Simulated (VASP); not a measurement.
# Al₂O₃, vacuum levels of a slab or layer: which settings are enough?

Al₂O₃, sheet, 5 atoms in the cell. PBEsol; PAW potentials Al, O (PBE set). VASP 6.6.1.

Wanted: face levels within 0.03 eV; gap on the mesh within 0.02 eV; energy within 2 meV/atom.

In-plane mesh in multiples of three: yes; Dipole correction: yes; Starting cell: layer relaxed first with the same functional.

Face levels: vacuum level at each face, counted from the middle of the gap.

POSCAR of the starting run:
```
Al2O3
1.0
    2.9901011686      0.0000000000      0.0000000000
   -1.4950505843      2.5895035719      0.0000000000
    0.0000000000      0.0000000000     19.5357922940
Al O
2 3
Direct
    0.0000000000      0.0000000000      0.5856859485
    0.0000000000      0.0000000000      0.4143140303
    0.0000000000      0.0000000000      0.4999999894
    0.3333333333      0.6666666667      0.6160892844
    0.6666666667      0.3333333333      0.3839107156
```

The series start from vacuum (Å): 15; correction: LDIPOL, IDIPOL 3, DIPOL, AMIN 0.01; k spacing (1/Å): 0.25; Cutoff ENCUT (eV): 525; LREAL: .FALSE.; ALGO: Normal. Each series keeps the choices made before it, and each single choice may use up half of a tolerance.

## Vacuum (Å)

| Vacuum (Å) | Face levels, largest deviation (eV) | Gap on the mesh (eV) | Energy less reference (meV/atom) | SCF iterations | Time (s) |
|---|---|---|---|---|---|
| 9 | 0.004 | 2.668 | 0.2 | 20 | 15 |
| 12 | 0.000 | 2.675 | 0.2 | 23 | 20 |
| 15 | 0.000 | 2.676 | 0.1 | 24 | 28 |
| 25 (reference) | 0.000 | 2.676 | 0.0 | 30 | 50 |

Chosen: 9, the loosest value from which every tighter one stays within half of the tolerance.

## Correction

| Correction | Face levels, largest deviation (eV) | Gap on the mesh (eV) | Energy less reference (meV/atom) | SCF iterations | Time (s) |
|---|---|---|---|---|---|
| LDIPOL, IDIPOL 3, DIPOL, AMIN 0.01 | 0.000 | 2.668 | 0.0 | 20 | 15 |
| LDIPOL, default AMIN | 0.000 | 2.668 | 0.0 | 20 | 15 |
| LDIPOL, no DIPOL | no result | no result | no result | 120 | 94 |
| IDIPOL 3 alone (energy only) | 0.000 | 2.668 | 0.0 | 20 | 15 |
| kernel truncation, coarsened | 0.000 | 2.668 | -0.2 | 20 | 20 |
| kernel truncation, full padding | 0.006 | 2.668 | -0.2 | 20 | 22 |

Chosen: LDIPOL, IDIPOL 3, DIPOL, AMIN 0.01; no other choice that stays within half of the tolerance saves 30 % of the time.

## k spacing (1/Å)

| k spacing (1/Å) | Face levels, largest deviation (eV) | Gap on the mesh (eV) | Energy less reference (meV/atom) | SCF iterations | Time (s) |
|---|---|---|---|---|---|
| 0.55 | 0.002 | 2.666 | 0.1 | 20 | 11 |
| 0.35 | 0.000 | 2.668 | 0.0 | 20 | 13 |
| 0.25 | 0.000 | 2.668 | 0.0 | 20 | 15 |
| 0.13 (reference) | 0.000 | 2.668 | 0.0 | 20 | 28 |

Chosen: 0.55.

## Cutoff ENCUT (eV)

| Cutoff ENCUT (eV) | Face levels, largest deviation (eV) | Gap on the mesh (eV) | Energy less reference (meV/atom) | SCF iterations | Time (s) |
|---|---|---|---|---|---|
| 400 | 0.006 | 2.672 | -7.1 | 20 | 7.3 |
| 460 | 0.001 | 2.668 | 2.1 | 20 | 9.6 |
| 525 | 0.002 | 2.666 | 4.1 | 20 | 11 |
| 725 (reference) | 0.000 | 2.669 | 0.0 | 20 | 17 |

Chosen: 725; the next looser run is off by more than half of the tolerance, so convergence isn't shown beyond this value.

## LREAL

| LREAL | Face levels, largest deviation (eV) | Gap on the mesh (eV) | Energy less reference (meV/atom) | SCF iterations | Time (s) |
|---|---|---|---|---|---|
| .FALSE. | 0.000 | 2.669 | 0.0 | 20 | 17 |
| Auto | 0.000 | 2.669 | -0.3 | 20 | 19 |

Chosen: .FALSE..

## ALGO

| ALGO | Face levels, largest deviation (eV) | Gap on the mesh (eV) | Energy less reference (meV/atom) | SCF iterations | Time (s) |
|---|---|---|---|---|---|
| Normal | 0.000 | 2.669 | 0.0 | 20 | 17 |
| Fast | 0.000 | 2.669 | 0.0 | 23 | 20 |
| All | 0.000 | 2.669 | 0.0 | 20 | 21 |

Chosen: Normal.

## All choices together

| Input | Face levels, largest deviation (eV) | Gap on the mesh (eV) | Energy less reference (meV/atom) | Time (s) |
|---|---|---|---|---|
| program defaults, no dipole correction of the potential, 7 A of vacuum, k spacing 0.5 1/A (naive) | 0.027 | 2.632 | -7.6 | 2.2 |
| chosen settings | 0.002 | 2.669 | 0.4 | 17 |
| reference settings throughout | 0.000 | 2.679 | 0.0 | 180 |

The chosen settings stay within the tolerance of the reference run, but the reference itself isn't shown to be converged in: Cutoff ENCUT (eV).

Values of the reference run: Face levels: 4.245, 4.245 eV.

## The input

INCAR:
```
SYSTEM = Al2O3
  ALGO = Normal
  AMIN = 0.01
  DIPOL = 0.5 0.5 0.5
  EDIFF = 1E-7
  ENCUT = 725
  GGA = PS
  IDIPOL = 3
  ISMEAR = 0
  KPAR = 4
  LASPH = .TRUE.
  LCHARG = .FALSE.
  LDIPOL = .TRUE.
  LREAL = .FALSE.
  LVACPOTAV = .TRUE.
  LVHAR = .TRUE.
  LWAVE = .FALSE.
  NELM = 120
  PREC = Accurate
  SIGMA = 0.05
```

KPOINTS:
```
Automatic mesh
0
Gamma
  6 6 1
  0 0 0
```

POSCAR:
```
Al2O3
1.0
    2.9901011686      0.0000000000      0.0000000000
   -1.4950505843      2.5895035719      0.0000000000
    0.0000000000      0.0000000000     13.5357922940
Al O
2 3
Direct
    0.0000000000      0.0000000000      0.6236678914
    0.0000000000      0.0000000000      0.3763320779
    0.0000000000      0.0000000000      0.4999999847
    0.3333333333      0.6666666667      0.6675480901
    0.6666666667      0.3333333333      0.3324519099
```

Commands:
```
cat potpaw_PBE.64/Al/POTCAR potpaw_PBE.64/O/POTCAR > POTCAR
mpirun -np 4 vasp_std > vasp.out
```

Limits: Band edges are those on the mesh, and even and odd meshes hold different points.

The chosen input took VASP 6.6.1 17 s on 4 cores (Intel Xeon Platinum 8259CL @ 2.50GHz (Skylake/Cascade Lake)), a shared host.

## An input that fails: vacuum far too thin (2.5 A)

What the run shows: the program warns: no field-free region found.

Vacuum (Å): 15 becomes 2.5.

Changes against the starting input:
```
(POSCAR)
-    0.0000000000      0.0000000000     19.5357922940
+    0.0000000000      0.0000000000      7.0357922940
-    0.0000000000      0.0000000000      0.5856859485
-    0.0000000000      0.0000000000      0.4143140303
-    0.0000000000      0.0000000000      0.4999999894
-    0.3333333333      0.6666666667      0.6160892844
-    0.6666666667      0.3333333333      0.3839107156
+    0.0000000000      0.0000000000      0.7379181792
+    0.0000000000      0.0000000000      0.2620817618
+    0.0000000000      0.0000000000      0.4999999705
+    0.3333333333      0.6666666667      0.8223369952
+    0.6666666667      0.3333333333      0.1776630048
```
